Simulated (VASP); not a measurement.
# NbRu (Pm-3m) in VASP: relaxation of the atoms with r2SCAN

Aim: the relaxation of the atoms of NbRu with r2SCAN.

Everything below comes from runs of VASP 6.6.1. Logs are shortened: lines on timing, memory, paths and dates and some standing lists are left out, and cuts for length are marked.

## Step 1: The cell of the first run

The structure is cubic, space group Pm-3m (No. 221). Conventional cell: a = 3.184 Å, b = 3.184 Å, c = 3.184 Å, α = 90.00°, β = 90.00°, γ = 90.00°. Within 3.6 Å of Nb (site symmetry m-3m) lie 8 Ru at 2.76 Å and 6 Nb at 3.18 Å. Within 3.6 Å of Ru (site symmetry m-3m) lie 8 Nb at 2.76 Å and 6 Ru at 3.18 Å.

## Step 2: Relaxation of the atoms, r2SCAN

Input file POSCAR:

```
NbRu
1.0
    3.1840000000      0.0000000000      0.0000000000
    0.0000000000      3.1840000000      0.0000000000
    0.0000000000      0.0000000000      3.1840000000
Nb Ru
1 1
Direct
    0.0000000000      0.0000000000      0.0000000000
    0.5000000000      0.5000000000      0.5000000000
```

Input file INCAR.step1:

```
PREC     = Accurate       # precision mode
ENCUT    = 500            # plane-wave cutoff, eV
ISMEAR   = -1             # smearing method
SIGMA    = 0.1            # smearing width, eV
LREAL    = F              # projectors in reciprocal space
LASPH    = T              # aspherical terms in the spheres
NELM     = 120            # most SCF steps
GGA      = PE             # functional
ALGO     = Normal         # electronic algorithm
EDIFF    = 1E-5           # SCF threshold, eV
LWAVE    = T              # write WAVECAR
LCHARG   = F              # write CHGCAR
GGA_COMPAT= F            
IBRION   = 2              # ionic algorithm
EDIFFG   = -0.01          # ionic threshold
NELMIN   = 4            
NSW      = 100            # ionic steps
```

Input file INCAR.step2:

```
PREC     = Accurate       # precision mode
ENCUT    = 500            # plane-wave cutoff, eV
EDIFF    = 1E-7           # SCF threshold, eV
ISMEAR   = -1             # smearing method
SIGMA    = 0.1            # smearing width, eV
LREAL    = F              # projectors in reciprocal space
LASPH    = T              # aspherical terms in the spheres
NELM     = 120            # most SCF steps
ALGO     = Normal         # electronic algorithm
ISIF     = 2              # what is computed and relaxed
LWAVE    = F              # write WAVECAR
LCHARG   = F              # write CHGCAR
METAGGA  = R2SCAN         # meta-GGA
LMIXTAU  = T            
IBRION   = 2              # ionic algorithm
NSW      = 80             # ionic steps
EDIFFG   = -0.02          # ionic threshold
ISTART   = 1            
GGA_COMPAT= F            
NELMIN   = 4
```

Input file KPOINTS:

```
regular mesh
0
Gamma
  6 6 6
```

Potentials or basis: VASP PAW PBE potentials, release 64 (Nb_sv, Ru_pv).

On the command line:

```console
cat potpaw_PBE.64/Nb_sv/POTCAR potpaw_PBE.64/Ru_pv/POTCAR > POTCAR
cp INCAR.step1 INCAR
mpirun -np 1 vasp_std > vasp.out
cp INCAR.step2 INCAR
mpirun -np 1 vasp_std > vasp.out
```

OUTCAR:

```text
PREC = Accurate
   ENCUT = 500
   EDIFF = 1E-7
   ISMEAR = -1
   LREAL = F
   LASPH = T
   NELM = 120
   ISIF = 2
   METAGGA = R2SCAN
   IBRION = 2
   NSW = 80
   EDIFFG = -0.02
   ISTART = 1
   NELMIN = 4

 ion  position               nearest neighbor table
   1  0.000  0.000  0.000-   2 2.76   2 2.76   2 2.76   2 2.76   2 2.76   2 2.76   2 2.76   2 2.76

   2  0.500  0.500  0.500-   1 2.76   1 2.76   1 2.76   1 2.76   1 2.76   1 2.76   1 2.76   1 2.76

  LATTYP: Found a simple cubic cell.
 ALAT       =     3.1840000000

  Lattice vectors:

 A1 = (   3.1840000000,   0.0000000000,   0.0000000000)
 A2 = (   0.0000000000,   3.1840000000,   0.0000000000)
 A3 = (   0.0000000000,   0.0000000000,   3.1840000000)

Analysis of symmetry for initial positions (statically):
=====================================================================
 Subroutine PRICEL returns:
 Original cell was already a primitive cell.

 Routine SETGRP: Setting up the symmetry group for a
 simple cubic supercell.

 Subroutine GETGRP returns: Found 48 space group operations
 (whereof 48 operations were pure point group operations)
 out of a pool of 48 trial point group operations.

The static configuration has the point symmetry O_h .

Analysis of symmetry for dynamics (positions and initial velocities):
=====================================================================
 Subroutine PRICEL returns:
 Original cell was already a primitive cell.

 Routine SETGRP: Setting up the symmetry group for a
 simple cubic supercell.

 Subroutine GETGRP returns: Found 48 space group operations
 (whereof 48 operations were pure point group operations)
 out of a pool of 48 trial point group operations.

The dynamic configuration has the point symmetry O_h .

 Subroutine INISYM returns: Found 48 space group operations
 (whereof 48 operations are pure point group operations),
 and found     1 'primitive' translations

----------------------------------------------------------------------------------------

                                     Primitive cell

  volume of cell :      32.2789

  direct lattice vectors                    reciprocal lattice vectors
     3.184000000  0.000000000  0.000000000     0.314070352  0.000000000  0.000000000
     0.000000000  3.184000000  0.000000000     0.000000000  0.314070352  0.000000000
[... 79 lines left out ...]
   NELM   =    120;   NELMIN=  4; NELMDL=  0     # of ELM steps
   EDIFF  = 0.1E-06   stopping-criterion for ELM
   LREAL  =      F    real-space projection
   EDIFFG = -.2E-01   stopping-criterion for IOM
   NSW    =     80    number of steps for IOM
   IBRION =      2    ionic relax: 0-MD 1-quasi-New 2-CG
   NFREE  =      1    steps in history (QN), initial steepest desc. (CG)
   ISIF   =      2    stress and relaxation
   ISYM   =      2    0-nonsym 1-usesym 2-fastsym
   POTIM  = 0.5000    time-step for ionic-motion
   TEBEG  =    0.0;   TEEND  =   0.0 temperature during run
   PSTRESS=    0.0 pullay stress
   NELECT =      27.0000    total number of electrons
   NUPDOWN=      -1.0000    fix difference up-down
   EMIN   =  10.00;   EMAX   =-10.00  energy-range for DOS
   EFERMI =   0.00;   METHOD = LEGACY
   ISMEAR =    -1;   SIGMA  =   0.10  broadening in eV -4-tet -1-fermi 0-gaus
   EFERMI_NEDOS =   21; number of points for ismear=-14 and -15
   IALGO  =     38    algorithm
   IMIX   =      4    mixing-type and parameters
     AMIX     =   0.40;   BMIX     =  1.00
     AMIX_MAG =   1.60;   BMIX_MAG =  1.00
  volume/ion in A,a.u.               =      16.14       108.91
  Fermi-wavevector in a.u.,A,eV,Ry     =   1.542492  2.914888 32.372107  2.379283
  Thomas-Fermi vector in A             =   2.648289
   LORBIT       =      0    0 simple, 1 ext, 2 COOP (PROOUT), +10 PAW based schemes
   METAGGA = R2SCAN    functional components
   LHFCALC =     F    Hartree Fock is set to
   AEXX    =    0.0000 exact exchange contribution
   IVDW    =     0    specifies the selected vdW correction
   LEPSILON=     F    determine dielectric tensor
   LRPA    =     F    only Hartree local field effects (RPA)
 conjugate gradient relaxation of ions
 non-spin polarized calculation
  energy-cutoff  :      500.00
  volume of cell :       32.28
 maximum number of plane-waves:       840
 NGX is ok and might be reduce to    24
   NGX = 11   NGY = 11   NGZ = 11

 number of electron      26.9999998 magnetization

 Free energy of the ion-electron system (eV)
  ---------------------------------------------------
  ext. energy  EPLUGINS =         0.00000000
  ---------------------------------------------------
  free energy    TOTEN  =       -50.72426735 eV

  energy without entropy =      -50.63423322  energy(sigma->0) =      -50.67925028

 E-fermi :  12.3013     XC(G=0): -14.2707

 val. band max:       12.2045603665   @ k =   0.5000   0.5000   0.5000
 cond. band min:      12.3273608893   @ k =   0.5000   0.3333   0.0000
 fundamental gap:      0.1228005228
 Fermi energy:        12.3012529331

 k-point     1 :       0.0000    0.0000    0.0000
  band No.  band energies     occupation
      1     -45.1990      2.00000
      2     -32.1951      2.00000
      3     -32.1951      2.00000
      4     -32.1951      2.00000
      5     -20.3288      2.00000
      6     -20.3288      2.00000
[... 377 lines left out ...]
      4     -32.2800      2.00000
      5     -20.6590      2.00000
      6     -20.6590      2.00000
[... 9 lines left out ...]
     16      15.8500      0.00000
     17      15.8500      0.00000

------------------------ aborting loop because EDIFF is reached ----------------------------------------

  FORCE on cell =-STRESS in cart. coord.  units (eV):
  Direction    XX          YY          ZZ          XY          YZ          ZX
  --------------------------------------------------------------------------------------
  -------------------------------------------------------------------------------------
  Total       -0.9483660     -0.9483660     -0.9483660     -0.0000000      0.0000000     -0.0000000
  in kB      -47.0725106    -47.0725106    -47.0725106     -0.0000000      0.0000000     -0.0000000
  external PRESSURE =     -47.0725106 kB  Pullay stress =       0.0000000 kB

 VOLUME and BASIS-vectors are now :
 -----------------------------------------------------------------------------
  energy-cutoff  :      500.00
  volume of cell :       32.28
      direct lattice vectors                 reciprocal lattice vectors
     3.184000000  0.000000000  0.000000000     0.314070352  0.000000000  0.000000000
     0.000000000  3.184000000  0.000000000     0.000000000  0.314070352  0.000000000
     0.000000000  0.000000000  3.184000000     0.000000000  0.000000000  0.314070352

 POSITION                                       TOTAL-FORCE (eV/Angst)
 -----------------------------------------------------------------------------------
      0.00000      0.00000      0.00000         0.000000      0.000000      0.000000
      1.59200      1.59200      1.59200         0.000000      0.000000      0.000000
 -----------------------------------------------------------------------------------
    total drift:                                0.000000      0.000000     -0.000000

  FREE ENERGIE OF THE ION-ELECTRON SYSTEM (eV)
  ---------------------------------------------------
  free  energy   TOTEN  =       -50.7242673486 eV

  energy  without entropy=      -50.6342332194  energy(sigma->0) =      -50.67925028

 reached required accuracy - stopping structural energy minimisation
```

OUTCAR.step1:

```text
PREC = Accurate
   ENCUT = 500
   ISMEAR = -1
   LREAL = F
   LASPH = T
   NELM = 120
   GGA = PE
[... 618 lines left out ...]
      0.00000      0.00000      0.00000         0.000000      0.000000      0.000000
      1.59200      1.59200      1.59200         0.000000      0.000000      0.000000
 -----------------------------------------------------------------------------------
    total drift:                                0.000000      0.000000     -0.000000

  FREE ENERGIE OF THE ION-ELECTRON SYSTEM (eV)
  ---------------------------------------------------
  free  energy   TOTEN  =       -19.8257401197 eV

  energy  without entropy=      -19.7283270848  energy(sigma->0) =      -19.77703360

 reached required accuracy - stopping structural energy minimisation
```

OSZICAR.step1:

```text
N       E                     dE             d eps       ncg     rms          rms(c)
DAV:   1     0.298174326230E+03    0.29817E+03   -0.15942E+04   680   0.163E+03
DAV:   2    -0.960331691453E+01   -0.30778E+03   -0.30493E+03   802   0.565E+02
DAV:   3    -0.204467013495E+02   -0.10843E+02   -0.10581E+02  1051   0.955E+01
DAV:   4    -0.209821196635E+02   -0.53542E+00   -0.51658E+00   941   0.182E+01
DAV:   5    -0.210015081588E+02   -0.19388E-01   -0.19230E-01  1082   0.294E+00    0.116E+01
DAV:   6    -0.199532776556E+02    0.10482E+01   -0.24516E+00   994   0.160E+01    0.417E+00
DAV:   7    -0.199077010872E+02    0.45577E-01   -0.14749E+00   795   0.967E+00    0.253E+00
DAV:   8    -0.198247053810E+02    0.82996E-01   -0.64421E-01  1095   0.527E+00    0.124E+00
DAV:   9    -0.198263985349E+02   -0.16932E-02   -0.50232E-02   912   0.217E+00    0.187E-01
DAV:  10    -0.198257582587E+02    0.64028E-03   -0.36424E-03  1134   0.541E-01    0.439E-02
DAV:  11    -0.198257420155E+02    0.16243E-04   -0.12561E-04   978   0.121E-01    0.274E-02
DAV:  12    -0.198257401197E+02    0.18958E-05   -0.10029E-05   434   0.325E-02
   1 F= -.19825740E+02 E0= -.19777034E+02  d E =-.198257E+02
```

Wall time 58 s (1 thread of AMD EPYC 7R43 (Zen 3), shared host); peak memory 0.12 GiB.

What came out:

| Item | Value |
| --- | --- |
| Free energy | -50.7243 eV |
| Pressure after relaxing | -4.7 GPa |
| Band gap on the k mesh | zero (an odd number of electrons rules out a gap without spin polarisation) |

Final structure:
```
Nb Ru
1.0
     3.18400    0.00000    0.00000
     0.00000    3.18400    0.00000
     0.00000    0.00000    3.18400
Nb Ru
1 1
Direct
  0.00000 0.00000 0.00000
  0.50000 0.50000 0.50000
```

Caveat: the relaxation stopped at its first step, so nothing moved; the PAW data sets were made with another functional, which shifts forces and pressure a little.
